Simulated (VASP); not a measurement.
# RuRh (P-6m2) in VASP: single point with LDA

Aim: the single point of RuRh with LDA.

Everything below comes from runs of VASP 6.6.1. Logs are shortened: lines on timing, memory, paths and dates and some standing lists are left out, and cuts for length are marked.

## (1) The cell of the first run

Symmetry: P-6m2, No. 187, hexagonal system. Conventional cell: a = 2.672 Å, b = 2.672 Å, c = 4.259 Å, α = 90.00°, β = 90.00°, γ = 120.00°. Within 3.5 Å of Ru (site symmetry -6m2) lie 6 Rh at 2.63 Å and 6 Ru at 2.67 Å. Rh (site symmetry -6m2) has 6 Ru at 2.63 Å and 6 Rh at 2.67 Å within 3.5 Å.

## (2) Single point, LDA

INCAR

```
SYSTEM = RuRh
ALGO = Normal
EDIFF = 1E-6
ENCUT = 620
GGA = CA
GGA_COMPAT = .FALSE.
ISIF = 2
ISMEAR = -1
LASPH = .TRUE.
LCHARG = .FALSE.
LREAL = .FALSE.
LWAVE = .FALSE.
NBANDS = 24
NELM = 120
PREC = Accurate
SIGMA = 0.1
```

KPOINTS

```
k-points
0
G
  12 12 7
  0 0 0
```

POSCAR

```
RuRh
1.0
    2.6720927244      0.0000000000      0.0000000000
   -1.3360463622      2.3141001806      0.0000000000
    0.0000000000      0.0000000000      4.2591881738
Ru Rh
1 1
Direct
    0.0000000000      0.0000000000      0.5000000000
    0.6666666667      0.3333333333      0.0000000000
```

Potentials or basis: VASP PAW LDA potentials, release 64 (Ru_sv, Rh_sv_GW).

The run is started by

```console
$ cat potpaw_LDA.64/Ru_sv/POTCAR potpaw_LDA.64/Rh_sv_GW/POTCAR > POTCAR
$ mpirun -np 1 vasp_std > vasp.out
```

OUTCAR:

```text
SYSTEM = RuRh
   EDIFF = 1E-6
   ENCUT = 620
   GGA = CA
   ISIF = 2
   ISMEAR = -1
   LASPH = .TRUE.
   LREAL = .FALSE.
   NELM = 120
   PREC = Accurate

 ion  position               nearest neighbor table
   1  0.000  0.000  0.500-   2 2.63   2 2.63   2 2.63   2 2.63   2 2.63   2 2.63
   2  0.667  0.333  0.000-   1 2.63   1 2.63   1 2.63   1 2.63   1 2.63   1 2.63

  LATTYP: Found a hexagonal cell.
 ALAT       =     2.6720927244
 C/A-ratio  =     1.5939522364

  Lattice vectors:

 A1 = (   2.6720927244,   0.0000000000,   0.0000000000)
 A2 = (  -1.3360463622,   2.3141001806,   0.0000000000)
 A3 = (   0.0000000000,   0.0000000000,   4.2591881738)

Analysis of symmetry for initial positions (statically):
=====================================================================
 Subroutine PRICEL returns:
 Original cell was already a primitive cell.

 Routine SETGRP: Setting up the symmetry group for a
 hexagonal supercell.

 Subroutine GETGRP returns: Found 12 space group operations
 (whereof 12 operations were pure point group operations)
 out of a pool of 24 trial point group operations.

The static configuration has the point symmetry D_3h.

Analysis of symmetry for dynamics (positions and initial velocities):
=====================================================================
 Subroutine PRICEL returns:
 Original cell was already a primitive cell.

 Routine SETGRP: Setting up the symmetry group for a
 hexagonal supercell.

 Subroutine GETGRP returns: Found 12 space group operations
 (whereof 12 operations were pure point group operations)
 out of a pool of 24 trial point group operations.

The dynamic configuration has the point symmetry D_3h.

 Subroutine INISYM returns: Found 12 space group operations
 (whereof 12 operations are pure point group operations),
 and found     1 'primitive' translations

----------------------------------------------------------------------------------------

                                     Primitive cell

  volume of cell :      26.3366

  direct lattice vectors                    reciprocal lattice vectors
     2.672092724  0.000000000  0.000000000     0.374238510  0.216066705  0.000000000
    -1.336046362  2.314100181  0.000000000     0.000000000  0.432133409  0.000000000
     0.000000000  0.000000000  4.259188174     0.000000000  0.000000000  0.234786527

  length of vectors
     2.672092724  2.672092724  4.259188174     0.432133409  0.432133409  0.234786527

  position of ions in fractional coordinates (direct lattice)
     0.000000000  0.000000000  0.500000000
     0.666666667  0.333333333  0.000000000

  ion indices of the primitive-cell ions
   primitive index   ion index
                 1           1
                 2           2

----------------------------------------------------------------------------------------

 KPOINTS: k-points

Automatic generation of k-mesh.
 Grid dimensions read from file:
 generate k-points for:   12   12    7

 Generating k-lattice:

  Cartesian coordinates                     Fractional coordinates (reciprocal lattice)
     0.031186543  0.018005559  0.000000000     0.083333333  0.000000000  0.000000000
     0.000000000  0.036011117  0.000000000     0.000000000  0.083333333  0.000000000
     0.000000000  0.000000000  0.033540932     0.000000000  0.000000000  0.142857143

  Length of vectors
     0.036011117  0.036011117  0.033540932

  Shift w.r.t. Gamma in fractional coordinates (k-lattice)
     0.000000000  0.000000000  0.000000000

 Subroutine IBZKPT returns following result:
 ===========================================

 Found     76 irreducible k-points:

 Following reciprocal coordinates:
            Coordinates               Weight
  0.000000  0.000000  0.000000      1.000000
  0.083333  0.000000  0.000000      6.000000
  0.166667 -0.000000  0.000000      6.000000
  0.250000 -0.000000  0.000000      6.000000
  0.333333 -0.000000  0.000000      6.000000
  0.416667 -0.000000  0.000000      6.000000
[... 16 lines left out ...]
  0.250000 -0.000000  0.142857     12.000000
  0.333333 -0.000000  0.142857     12.000000
 [... further k-points ...]
   k-points           NKPTS =     76   k-points in BZ     NKDIM =     76   number of bands    NBANDS=     24
   number of dos      NEDOS =    301   number of ions     NIONS =      2
   total plane-waves  NPLWV =  20736
   dimension x,y,z NGX =    24 NGY =   24 NGZ =   36
   dimension x,y,z NGXF=    48 NGYF=   48 NGZF=   72
   ions per type =               1   1
   NGX,Y,Z   is equivalent  to a cutoff of  14.93, 14.93, 14.05 a.u.
   NGXF,Y,Z  is equivalent  to a cutoff of  29.86, 29.86, 28.10 a.u.
 SYSTEM =  RuRh
   PREC   = accura    normal or accurate (medium, high low for compatibility)
   ISTART =      0    job   : 0-new  1-cont  2-samecut
   ICHARG =      2    charge: 1-file 2-atom 10-const
   ISPIN  =      1    spin polarized calculation?
   LNONCOLLINEAR =      F non collinear calculations
   LSORBIT =      F    spin-orbit coupling
   LASPH  =      T    aspherical Exc in radial PAW
   ENCUT  =  620.0 eV  45.57 Ry    6.75 a.u.   5.43  5.43  8.65*2*pi/ulx,y,z
   NELM   =    120;   NELMIN=  2; NELMDL= -5     # of ELM steps
   EDIFF  = 0.1E-05   stopping-criterion for ELM
   LREAL  =      F    real-space projection
   EDIFFG = 0.1E-04   stopping-criterion for IOM
   NSW    =      0    number of steps for IOM
   IBRION =     -1    ionic relax: 0-MD 1-quasi-New 2-CG
   NFREE  =      0    steps in history (QN), initial steepest desc. (CG)
   ISIF   =      2    stress and relaxation
   ISYM   =      2    0-nonsym 1-usesym 2-fastsym
   POTIM  = 0.5000    time-step for ionic-motion
   TEBEG  =    0.0;   TEEND  =   0.0 temperature during run
   PSTRESS=    0.0 pullay stress
   NELECT =      33.0000    total number of electrons
   NUPDOWN=      -1.0000    fix difference up-down
   EMIN   =  10.00;   EMAX   =-10.00  energy-range for DOS
   EFERMI =   0.00;   METHOD = LEGACY
   ISMEAR =    -1;   SIGMA  =   0.10  broadening in eV -4-tet -1-fermi 0-gaus
   EFERMI_NEDOS =   21; number of points for ismear=-14 and -15
   IALGO  =     38    algorithm
   IMIX   =      4    mixing-type and parameters
     AMIX     =   0.40;   BMIX     =  1.00
     AMIX_MAG =   1.60;   BMIX_MAG =  1.00
  volume/ion in A,a.u.               =      13.17        88.86
  Fermi-wavevector in a.u.,A,eV,Ry     =   1.764924  3.335222 42.381553  3.114956
  Thomas-Fermi vector in A             =   2.832806
   LORBIT       =      0    0 simple, 1 ext, 2 COOP (PROOUT), +10 PAW based schemes
   GGA     = CA    functional components
   LHFCALC =     F    Hartree Fock is set to
   AEXX    =    0.0000 exact exchange contribution
   IVDW    =     0    specifies the selected vdW correction
   LEPSILON=     F    determine dielectric tensor
   LRPA    =     F    only Hartree local field effects (RPA)
 non-spin polarized calculation
  energy-cutoff  :      620.00
  volume of cell :       26.34
 maximum number of plane-waves:       947
 NGX is ok and might be reduce to    24
   NGX = 11   NGY = 11   NGZ = 17

 number of electron      33.0000004 magnetization

 Free energy of the ion-electron system (eV)
  ---------------------------------------------------
  ext. energy  EPLUGINS =         0.00000000
  ---------------------------------------------------
  free energy    TOTEN  =       -18.51423954 eV

  energy without entropy =      -18.44350712  energy(sigma->0) =      -18.47887333

 E-fermi :  13.6715     XC(G=0): -14.7038

 val. band max:       13.6557967896   @ k =   0.1667  -0.0000   0.4286
 cond. band min:      13.6785088834   @ k =   0.2500   0.2500   0.2857
 fundamental gap:      0.0227120938
 Fermi energy:        13.6714856535

 k-point     1 :       0.0000    0.0000    0.0000
  band No.  band energies     occupation
      1     -65.0953      2.00000
      2     -59.1515      2.00000
      3     -33.3665      2.00000
      4     -32.8597      2.00000
      5     -32.8597      2.00000
      6     -29.3413      2.00000
[... 16 lines left out ...]
     23      31.1951      0.00000
     24      31.8989      0.00000

 k-point     2 :       0.0833    0.0000    0.0000
  band No.  band energies     occupation
      1     -65.0896      2.00000
      2     -59.1432      2.00000
      3     -33.3570      2.00000
      4     -32.9017      2.00000
      5     -32.8698      2.00000
      6     -29.3381      2.00000
[... 16 lines left out ...]
     23      31.4882      0.00000
     24      32.2164      0.00000

 k-point     3 :       0.1667   -0.0000    0.0000
  band No.  band energies     occupation
      1     -65.0741      2.00000
      2     -59.1204      2.00000
      3     -33.3311      2.00000
      4     -33.0154      2.00000
      5     -32.8974      2.00000
      6     -29.3293      2.00000
[... 16 lines left out ...]
     23      31.8996      0.00000
     24      32.2772      0.00000

 k-point     4 :       0.2500   -0.0000    0.0000
  band No.  band energies     occupation
      1     -65.0528      2.00000
      2     -59.0893      2.00000
      3     -33.2957      2.00000
      4     -33.1692      2.00000
      5     -32.9348      2.00000
      6     -29.3172      2.00000
[... 16 lines left out ...]
     23      30.5678      0.00000
     24      30.8083      0.00000

 k-point     5 :       0.3333   -0.0000    0.0000
  band No.  band energies     occupation
      1     -65.0315      2.00000
      2     -59.0579      2.00000
      3     -33.3209      2.00000
      4     -33.2600      2.00000
      5     -32.9720      2.00000
      6     -29.5202      2.00000
[... 451 lines left out ...]
 k-point    22 :       0.1667   -0.0000    0.1429
  band No.  band energies     occupation
      1     -65.0739      2.00000
      2     -59.1208      2.00000
      3     -33.3230      2.00000
      4     -33.0161      2.00000
      5     -32.8970      2.00000
      6     -29.3410      2.00000
[... 16 lines left out ...]
     23      31.5392      0.00000
     24      31.8919      0.00000

 k-point    23 :       0.2500   -0.0000    0.1429
  band No.  band energies     occupation
      1     -65.0527      2.00000
      2     -59.0895      2.00000
      3     -33.2915      2.00000
      4     -33.1703      2.00000
      5     -32.9344      2.00000
      6     -29.3304      2.00000
[... 16 lines left out ...]
     23      30.5530      0.00000
     24      31.1168      0.00000

 k-point    24 :       0.3333   -0.0000    0.1429
  band No.  band energies     occupation
      1     -65.0314      2.00000
      2     -59.0581      2.00000
      3     -33.3245      2.00000
      4     -33.2578      2.00000
      5     -32.9716      2.00000
      6     -29.5171      2.00000
[... 16 lines left out ...]
     23      29.1954      0.00000
     24      29.2883      0.00000

 [... further k-points ...]

------------------------ aborting loop because EDIFF is reached ----------------------------------------

  FORCE on cell =-STRESS in cart. coord.  units (eV):
  Direction    XX          YY          ZZ          XY          YZ          ZX
  --------------------------------------------------------------------------------------
  -------------------------------------------------------------------------------------
  Total        0.0936427      0.0936427      0.0949498      0.0000000      0.0000000     -0.0000000
  in kB        5.6967071      5.6967071      5.7762278      0.0000000      0.0000000     -0.0000000
  external PRESSURE =       5.7232140 kB  Pullay stress =       0.0000000 kB

 VOLUME and BASIS-vectors are now :
 -----------------------------------------------------------------------------
  energy-cutoff  :      620.00
  volume of cell :       26.34
      direct lattice vectors                 reciprocal lattice vectors
     2.672092724  0.000000000  0.000000000     0.374238510  0.216066705  0.000000000
    -1.336046362  2.314100181  0.000000000     0.000000000  0.432133409  0.000000000
     0.000000000  0.000000000  4.259188174     0.000000000  0.000000000  0.234786527

 POSITION                                       TOTAL-FORCE (eV/Angst)
 -----------------------------------------------------------------------------------
      0.00000      0.00000      2.12959         0.000000     -0.000000      0.000000
      1.33605      0.77137      0.00000        -0.000000      0.000000      0.000000
 -----------------------------------------------------------------------------------
    total drift:                               -0.000000      0.000000      0.000000

  FREE ENERGIE OF THE ION-ELECTRON SYSTEM (eV)
  ---------------------------------------------------
  free  energy   TOTEN  =       -18.5142395408 eV

  energy  without entropy=      -18.4435071219  energy(sigma->0) =      -18.47887333
```

It took 2.1 min on 1 thread of AMD EPYC 7R43 (Zen 3), shared host; peak memory 0.18 GiB.

Results:

```yaml
Free_energy: -18.5142 eV
Pressure: 0.6 GPa
Band_gap_on_the_k_mesh: zero (an odd number of electrons rules out a gap without spin polarisation)
```

Levels at points of the mesh, in eV from the Fermi level:
| k point | band 12 | band 13 | band 14 | band 15 | band 16 | band 17 | band 18 | band 19 | band 20 | band 21 |
| --- | --- | --- | --- | --- | --- | --- | --- | --- | --- | --- |
| (0.00, 0.00, 0.00) | -3.28 | -3.09 | -2.36 | -2.36 | -2.04 | -2.04 | 0.64 | 0.64 | 0.86 | 9.73 |
| (0.50, 0.00, 0.00) | -3.59 | -2.69 | -2.37 | -2.06 | 0.39 | 1.25 | 1.69 | 3.50 | 5.74 | 10.76 |

The gap in the log of VASP goes by the Fermi energy; the results here count the filled bands.